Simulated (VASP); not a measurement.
# LaBi: the relaxed cell at several levels of theory, part 2 of 2

How much does the relaxed cell of LaBi depend on the functional? The starting structure is a computed structure from the Materials Project. The first relaxation on each setting starts from this cell expanded by 3 % in volume.

VASP 6.6.1.

Results so far: PBEsol 35.19 Å³ an atom; LDA 34.38 Å³ an atom; PBE 36.88 Å³ an atom; PBEsol + D3(BJ) 33.71 Å³ an atom.

### 6. Relaxation with r2SCAN

Level of this step: r2SCAN; plane waves and PAW (Bi_d, La) (VASP).

r2SCAN adds the kinetic-energy density, costs more than a GGA and is run with LASPH. This run starts from the cell of an earlier relaxation, which isn't shown; the restart sets up the plane waves anew.

Input file INCAR:

```
SYSTEM = LaBi
PREC = Accurate
ENCUT = 450
EDIFF = 1E-06
NELM = 100
ISMEAR = 1
SIGMA = 0.15
LREAL = .FALSE.
ALGO = Normal
METAGGA = R2SCAN
LASPH = .TRUE.
NBANDS = 19
LORBIT = 11
LWAVE = .FALSE.
LCHARG = .FALSE.
KPAR = 4
IBRION = 2
NSW = 50
ISIF = 3
EDIFFG = -0.006
```

Input file POSCAR:

```
LaBi
1.0
    0.0000000000      3.3287928456      3.3287928456
    3.3287928456      0.0000000000      3.3287928456
    3.3287928456      3.3287928456      0.0000000000
Bi La
1 1
Direct
    0.0000000000      0.0000000000      0.0000000000
    0.5000000000      0.5000000000      0.5000000000
```

Input file KPOINTS:

```
Automatic mesh
0
Gamma
12 12 12
0 0 0
```

Potentials, in the order of the species: Bi_d and La (PBE family, release 64).

Launch:

```console
mpirun -np 4 vasp_std
```

Output:

```text
[banner, memory and clock lines left out]
running    4 mpi-ranks, on    1 nodes
[...]
[... a notice as in an earlier step ...]

 LDA part: xc-table for (None), standard interpolation
 POSCAR, INCAR and KPOINTS ok, starting setup
[...]
entering main loop
       N       E                     dE             d eps       ncg     rms          rms(c)
DAV:   1     0.192820317500E+03    0.19282E+03   -0.10832E+04  2768   0.173E+03
DAV:   2    -0.659453549845E+02   -0.25877E+03   -0.25233E+03  3472   0.374E+02
DAV:   3    -0.952319906404E+02   -0.29287E+02   -0.28818E+02  3760   0.165E+02
DAV:   4    -0.972581138596E+02   -0.20261E+01   -0.20228E+01  5203   0.344E+01
[...]
DAV:  11    -0.908861115240E+02   -0.40939E-04   -0.24801E-04  4624   0.130E-01    0.145E-02
DAV:  12    -0.908861140442E+02   -0.25202E-05   -0.47409E-05  4700   0.770E-02    0.464E-03
DAV:  13    -0.908861148237E+02   -0.77951E-06   -0.47818E-06  4416   0.218E-02
   1 F= -.90886115E+02 E0= -.90886174E+02  d E =-.908861E+02
[... from here on, the cycles between the ionic steps are left out ...]
   2 F= -.90886102E+02 E0= -.90886161E+02  d E =0.129808E-04
   3 F= -.90886113E+02 E0= -.90886172E+02  d E =0.177703E-05
   4 F= -.90886114E+02 E0= -.90886173E+02  d E =0.628648E-06
[...]
reached required accuracy - stopping structural energy minimisation
```

Run time: 2.6 min. Hardware: 4 MPI ranks of Intel Xeon 6975P-C (Granite Rapids), shared host; peak memory 1.2 GiB.

Parts of OUTCAR (step 6):

```text
  Total        0.0118663      0.0118663      0.0118663     -0.0000000     -0.0000000      0.0000000
  in kB        0.2577414      0.2577414      0.2577414     -0.0000000     -0.0000000      0.0000000
  external PRESSURE =       0.2577414 kB  Pullay stress =       0.0000000 kB

 POSITION                                       TOTAL-FORCE (eV/Angst)
 -----------------------------------------------------------------------------------
      0.00000      0.00000      0.00000         0.000000     -0.000000      0.000000
      3.32867      3.32867      3.32867         0.000000      0.000000     -0.000000
 -----------------------------------------------------------------------------------
    total drift:                                0.000000     -0.000000      0.000000

  FREE ENERGIE OF THE ION-ELECTRON SYSTEM (eV)
  ---------------------------------------------------
  free  energy   TOTEN  =       -90.8861141950 eV

  energy  without entropy=      -90.8862907399  energy(sigma->0) =      -90.88617304

[... 2 parts as in an earlier step ...]

[... 2 further parts left out ...]
[key lines of the parts left out:]
E-fermi :   6.6245
```

With r2SCAN the relaxed cell holds 36.882 Å³ an atom, -0.26 % against the starting cell, with a = 6.657 Å. That is +4.81 % from PBEsol. Pressures at 0.985 and 1.015 times this volume, from two more relaxations that aren't shown, give a bulk modulus of 54.0 GPa.

### 7. Relaxation with r2SCAN + rVV10

rVV10 adds a nonlocal correlation energy for dispersion. This run starts from the cell of an earlier relaxation, which isn't shown; the restart sets up the plane waves anew.

INCAR: that of step 6 with these lines changed.

```diff
@@ -10,2 +10,6 @@
 METAGGA = R2SCAN
+LUSE_VDW = .TRUE.
+IVDW_NL = 2
+BPARAM = 11.95
+CPARAM = 0.0093
 LASPH = .TRUE.
```

Input file POSCAR:

```
LaBi
1.0
    0.0000000000      3.3144853521      3.3144853521
    3.3144853521      0.0000000000      3.3144853521
    3.3144853521      3.3144853521      0.0000000000
Bi La
1 1
Direct
    0.0000000000      0.0000000000      0.0000000000
    0.5000000000      0.5000000000      0.5000000000
```

KPOINTS is that of step 6.

Launch:

```console
mpirun -np 4 vasp_std
```

Output:

```text
[banner, memory and clock lines left out]
running    4 mpi-ranks, on    1 nodes
[...]
|                                                                             |
|               ----> ADVICE to this user running VASP <----                  |
|                                                                             |
|     You have switched on vdW-DFT.                                           |
|     This routine was written and supplied by Jiri Klimes. We recommend      |
|     that you carefully read and cite the following publications:            |
|       J. Klimes, D.R. Bowler, A. Michelides                                 |
|          J. Phys.: Cond Matt. 22 022201 (2010)                              |
|       J. Klimes, D.R. Bowler, A. Michelides                                 |
|          Phys. Rev. B. 83, 195131 (2011)                                    |
|     and references therein.                                                 |
|                                                                             |

[...]
DAV:  14    -0.902709657059E+02   -0.76735E-05   -0.17520E-06  3954   0.120E-02    0.118E-03
Total rVV10 correction in eV:      0.6123158    27.5308858
Total rVV10 correction in eV:      0.6123158    27.5308858
Total rVV10 correction in eV:      0.6123158    27.5308858
Total rVV10 correction in eV:      0.6123158    27.5308858
DAV:  15    -0.902709670573E+02   -0.13514E-05   -0.26296E-07  3128   0.476E-03    0.491E-04
Total rVV10 correction in eV:      0.6123124    27.5308861
Total rVV10 correction in eV:      0.6123124    27.5308861
Total rVV10 correction in eV:      0.6123124    27.5308861
Total rVV10 correction in eV:      0.6123124    27.5308861
DAV:  16    -0.902709676673E+02   -0.61002E-06   -0.72299E-08  2533   0.341E-03
Total rVV10 correction in eV:      0.6123123    27.5308862
Total rVV10 correction in eV:      0.6123123    27.5308862
Total rVV10 correction in eV:      0.6123123    27.5308862
Total rVV10 correction in eV:      0.6123123    27.5308862
Total rVV10 correction in eV:      0.6123123    27.5308862
Total rVV10 correction in eV:      0.6123123    27.5308862
Total rVV10 correction in eV:      0.6123123    27.5308862
Total rVV10 correction in eV:      0.6123123    27.5308862
   1 F= -.90270968E+02 E0= -.90271040E+02  d E =-.902710E+02
[...]
reached required accuracy - stopping structural energy minimisation
```

Elapsed: 81 s, on 4 MPI ranks; peak memory 1.5 GiB; 5.3 min of CPU time.

Parts of OUTCAR (step 7):

```text
  Total        0.0003581      0.0003581      0.0003581     -0.0000000      0.0000000     -0.0000000
  in kB        0.0078792      0.0078792      0.0078792     -0.0000000      0.0000000     -0.0000000
  external PRESSURE =       0.0078792 kB  Pullay stress =       0.0000000 kB

 POSITION                                       TOTAL-FORCE (eV/Angst)
 -----------------------------------------------------------------------------------
      0.00000      0.00000      0.00000         0.000000      0.000000      0.000000
      3.31449      3.31449      3.31449        -0.000000     -0.000000     -0.000000
 -----------------------------------------------------------------------------------
    total drift:                               -0.000000      0.000000     -0.000000

  FREE ENERGIE OF THE ION-ELECTRON SYSTEM (eV)
  ---------------------------------------------------
  free  energy   TOTEN  =       -90.2709676673 eV

  energy  without entropy=      -90.2711859320  energy(sigma->0) =      -90.27104042

[... 2 parts as in an earlier step ...]

[... 2 further parts left out ...]
[key lines of the parts left out:]
E-fermi :   6.7166
```

With r2SCAN + rVV10 the relaxed cell holds 36.412 Å³ an atom, -1.53 % against the starting cell, with a = 6.629 Å. That is +3.48 % from PBEsol. Pressures at 0.985 and 1.015 times this volume, from two more relaxations that aren't shown, give a bulk modulus of 52.7 GPa.

### 8. Relaxation with optB86b-vdW

optB86b-vdW pairs nonlocal correlation with a less repulsive exchange of B86b form. This run starts from the cell of an earlier relaxation, which isn't shown; the restart sets up the plane waves anew.

INCAR: that of step 7 with these lines changed.

```diff
@@ -9,7 +9,7 @@
 ALGO = Normal
-METAGGA = R2SCAN
+GGA = MK
+AGGAC = 0
 LUSE_VDW = .TRUE.
-IVDW_NL = 2
-BPARAM = 11.95
-CPARAM = 0.0093
+PARAM1 = 0.1234
+PARAM2 = 1
 LASPH = .TRUE.
```

Input file POSCAR:

```
LaBi
1.0
    0.0000000000      3.2997441233      3.2997441233
    3.2997441233      0.0000000000      3.2997441233
    3.2997441233      3.2997441233      0.0000000000
Bi La
1 1
Direct
    0.0000000000      0.0000000000      0.0000000000
    0.5000000000      0.5000000000      0.5000000000
```

KPOINTS is that of step 7.

Launch:

```console
mpirun -np 4 vasp_std
```

Output:

```text
[banner, memory and clock lines left out]
running    4 mpi-ranks, on    1 nodes
[...]
[... a notice as in an earlier step ...]

 [... a notice as in an earlier step ...]

 LDA part: xc-table for (Slater+PW92), standard interpolation
 POSCAR, INCAR and KPOINTS ok, starting setup
[...]
entering main loop
       N       E                     dE             d eps       ncg     rms          rms(c)
DAV:   1     0.270082490170E+03    0.27008E+03   -0.10599E+04  2760   0.169E+03
DAV:   2     0.243500536957E+02   -0.24573E+03   -0.23931E+03  3360   0.356E+02
DAV:   3    -0.331387912636E+01   -0.27664E+02   -0.27046E+02  3622   0.156E+02
DAV:   4    -0.548304536842E+01   -0.21692E+01   -0.21417E+01  5153   0.351E+01
[...]
DAV:  11    -0.559695866399E+01   -0.11548E-04   -0.38480E-05  4989   0.469E-02    0.616E-03
DAV:  12    -0.559695981554E+01   -0.11515E-05   -0.43202E-06  3701   0.126E-02    0.114E-03
DAV:  13    -0.559695982444E+01   -0.89008E-08   -0.65188E-07  3629   0.870E-03
   1 F= -.55969598E+01 E0= -.55970651E+01  d E =-.559696E+01
[...]
reached required accuracy - stopping structural energy minimisation
```

It took 57 s on 4 MPI ranks; peak memory 1.8 GiB.

Parts of OUTCAR (step 8):

```text
  Total        0.0048842      0.0048842      0.0048842      0.0000000      0.0000000     -0.0000000
  in kB        0.1089022      0.1089022      0.1089022      0.0000000      0.0000000     -0.0000000
  external PRESSURE =       0.1089022 kB  Pullay stress =       0.0000000 kB

 POSITION                                       TOTAL-FORCE (eV/Angst)
 -----------------------------------------------------------------------------------
      0.00000      0.00000      0.00000         0.000000      0.000000      0.000000
      3.29974      3.29974      3.29974        -0.000000     -0.000000     -0.000000
 -----------------------------------------------------------------------------------
    total drift:                               -0.000000     -0.000000     -0.000000

  FREE ENERGIE OF THE ION-ELECTRON SYSTEM (eV)
  ---------------------------------------------------
  free  energy   TOTEN  =        -5.5969598244 eV

  energy  without entropy=       -5.5972756557  energy(sigma->0) =       -5.59706510

[... 2 parts as in an earlier step ...]

[... 2 further parts left out ...]
[key lines of the parts left out:]
E-fermi :   6.7716
```

With optB86b-vdW the relaxed cell holds 35.929 Å³ an atom, -2.84 % against the starting cell, with a = 6.599 Å. That is +2.10 % from PBEsol. Pressures at 0.985 and 1.015 times this volume, from two more relaxations that aren't shown, give a bulk modulus of 51.5 GPa.

### 9. Relaxation with SCAN

SCAN adds the kinetic-energy density; it is numerically more delicate than r2SCAN. This run starts from the cell of an earlier relaxation, which isn't shown; the restart sets up the plane waves anew.

INCAR: that of step 8 with these lines changed.

```diff
@@ -9,7 +9,3 @@
 ALGO = Normal
-GGA = MK
-AGGAC = 0
-LUSE_VDW = .TRUE.
-PARAM1 = 0.1234
-PARAM2 = 1
+METAGGA = SCAN
 LASPH = .TRUE.
```

Input file POSCAR:

```
LaBi
1.0
    0.0000000000      3.3066515574      3.3066515574
    3.3066515574      0.0000000000      3.3066515574
    3.3066515574      3.3066515574      0.0000000000
Bi La
1 1
Direct
    0.0000000000      0.0000000000      0.0000000000
    0.5000000000      0.5000000000      0.5000000000
```

KPOINTS is that of step 8.

Launch:

```console
mpirun -np 4 vasp_std
```

Output:

```text
[... set-up lines as in an earlier step ...]
 entering main loop
       N       E                     dE             d eps       ncg     rms          rms(c)
DAV:   1     0.159206643412E+03    0.15921E+03   -0.10904E+04  2784   0.174E+03
DAV:   2    -0.988263683088E+02   -0.25803E+03   -0.25103E+03  3352   0.374E+02
DAV:   3    -0.128918560937E+03   -0.30092E+02   -0.29580E+02  3628   0.167E+02
DAV:   4    -0.131014915769E+03   -0.20964E+01   -0.20467E+01  5149   0.371E+01
[...]
DAV:  12    -0.124215523559E+03   -0.62715E-05   -0.90361E-05  4917   0.685E-02    0.145E-02
DAV:  13    -0.124215524522E+03   -0.96355E-06   -0.48986E-05  4941   0.537E-02    0.523E-03
DAV:  14    -0.124215524614E+03   -0.92346E-07   -0.91313E-06  3896   0.214E-02
   1 F= -.12421552E+03 E0= -.12421561E+03  d E =-.124216E+03
[...]
reached required accuracy - stopping structural energy minimisation
```

It took 58 s on 4 MPI ranks; peak memory 1 GiB.

From OUTCAR (step 9):

```text
  Total       -0.0105698     -0.0105698     -0.0105698     -0.0000000     -0.0000000      0.0000000
  in kB       -0.2341975     -0.2341975     -0.2341975     -0.0000000     -0.0000000      0.0000000
  external PRESSURE =      -0.2341975 kB  Pullay stress =       0.0000000 kB

 POSITION                                       TOTAL-FORCE (eV/Angst)
 -----------------------------------------------------------------------------------
      0.00000      0.00000      0.00000         0.000000      0.000000      0.000000
      3.30665      3.30665      3.30665        -0.000000     -0.000000     -0.000000
 -----------------------------------------------------------------------------------
    total drift:                               -0.000000      0.000000     -0.000000

  FREE ENERGIE OF THE ION-ELECTRON SYSTEM (eV)
  ---------------------------------------------------
  free  energy   TOTEN  =      -124.2155246145 eV

  energy  without entropy=     -124.2157882824  energy(sigma->0) =     -124.21561250

[... 2 parts as in an earlier step ...]

[... 2 further parts left out ...]
[key lines of the parts left out:]
E-fermi :   6.8223
```

With SCAN the relaxed cell holds 36.155 Å³ an atom, -2.23 % against the starting cell, with a = 6.613 Å. That is +2.75 % from PBEsol. Pressures at 0.985 and 1.015 times this volume, from two more relaxations that aren't shown, give a bulk modulus of 51.2 GPa.

### 10. The runs compared

| level | volume (Å³/atom) | against the starting cell (%) | a (Å) | bulk modulus (GPa) | pressure left (GPa) | core minutes |
| --- | --- | --- | --- | --- | --- | --- |
| PBEsol | 35.188 | -4.84 | 6.5538 | 53.0 | 0.0 | 4.23 |
| LDA | 34.38 | -7.03 | 6.5032 | 56.6 | 0.0 | 5.95 |
| PBE | 36.875 | -0.28 | 6.657 | 47.5 | -0.01 | 6.2 |
| PBEsol + D3(BJ) | 33.713 | -8.83 | 6.4609 | 58.2 | -0.02 | 7.47 |
| r2SCAN | 36.882 | -0.26 | 6.6573 | 54.0 | 0.03 | 21.9 |
| r2SCAN + rVV10 | 36.412 | -1.53 | 6.629 | 52.7 | 0.0 | 38.4 |
| optB86b-vdW | 35.929 | -2.84 | 6.5995 | 51.5 | 0.01 | 20.1 |
| SCAN | 36.155 | -2.23 | 6.6133 | 51.2 | -0.02 | 21.3 |

Core minutes are wall time times ranks, summed over the relaxations behind a row (those for a bulk modulus apart), on shared hosts.

### 11. Results

```yaml
volume_pbesol: 35.19 Å³/atom
volume_lda: 34.38 Å³/atom
volume_pbe: 36.88 Å³/atom
volume_pbesol_d3_bj: 33.71 Å³/atom
volume_r2scan: 36.88 Å³/atom
volume_r2scan_rvv10: 36.41 Å³/atom
volume_optb86b_vdw: 35.93 Å³/atom
volume_scan: 36.15 Å³/atom
```

**Reading.** Across 8 levels the volume of LaBi spans 9.4 %, from 33.71 Å³ an atom (PBEsol + D3(BJ)) to 36.88 Å³ (r2SCAN). Adding D3(BJ) to PBEsol changes the volume by -4.2 %. Adding rVV10 to r2SCAN changes the volume by -1.3 %. The bulk modulus goes from 47.5 GPa (PBE) to 58.2 GPa (PBEsol + D3(BJ)). Spin-orbit coupling is left out of all runs, which can matter with elements this heavy. All runs keep the symmetry of the start, so they can't find a distortion of lower symmetry. Further runs on this material are not shown.

[Lines on the potential files, build, host, timing and source positions are cut from VASP's logs without a mark.]

[Logs are printed without paths, hosts, clocks, repeated set-up lines and the standing remarks that a program may print on its own settings, such as how far it seeks lower states.]

[Hosts, paths, dates, database ids (printed as entryN), source tags and the programs' standing remarks are cut or masked in the printed files.]
